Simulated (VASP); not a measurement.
```xyz
2
Lattice="0.0000 2.2978 2.2978 2.2978 0.0000 2.2978 2.2978 2.2978 0.0000" Properties=species:S:1:pos:R:3 pbc="T T T"
Zr     0.0000     0.0000     0.0000
N      2.2978     2.2978     2.2978
```

Level of theory: PBE GGA, VASP's PBE PAW potentials (set 64) (plane waves; VASP 6.6.1). Settings: 650 eV cut-off, 12×12×12 Γ-centred mesh, first-order Methfessel-Paxton smearing of 0.10 eV, potentials Zr_sv N.

Finite-difference elastic constants of metals are sensitive to mesh and smearing; shear constants can be off by tens of GPa.

Task: Give the elastic stiffness tensor with the ions relaxed (GPa, in the frame of the cell).

Result: 
```
      xx    yy    zz   yz   xz   xy
--  ----  ----  ----  ---  ---  ---
xx   572  89.8  89.8  0.0  0.0  0.0
yy  89.8   572  89.8  0.0  0.0  0.0
zz  89.8  89.8   572  0.0  0.0  0.0
yz   0.0   0.0   0.0  144  0.0  0.0
xz   0.0   0.0   0.0  0.0  144  0.0
xy   0.0   0.0   0.0  0.0  0.0  144
```

Task: What does the run give for the Hill bulk modulus, Hill shear modulus, Young's modulus, Poisson's ratio?

Result: 
- Hill bulk modulus: 251 GPa
- Hill shear modulus: 177 GPa
- Young's modulus: 430 GPa
- Poisson's ratio: 0.214

Measured: C11 471 GPa (computed value off by +21.4 %), C12 88.0 GPa (computed value off by +2.1 %), C44 138 GPa (computed value off by +4.3 %), as given by Zhigang Wu et al., Physical Review B (2005), arXiv:cond-mat/0412374. The calculation is for a static lattice, while the measured C11, C12, C44 hold thermal and zero-point effects, which are part of the difference.

The compound is ZrN in the rock salt structure. It was relaxed first. The electron count is odd and the run is not spin-polarised, which forces a metal.
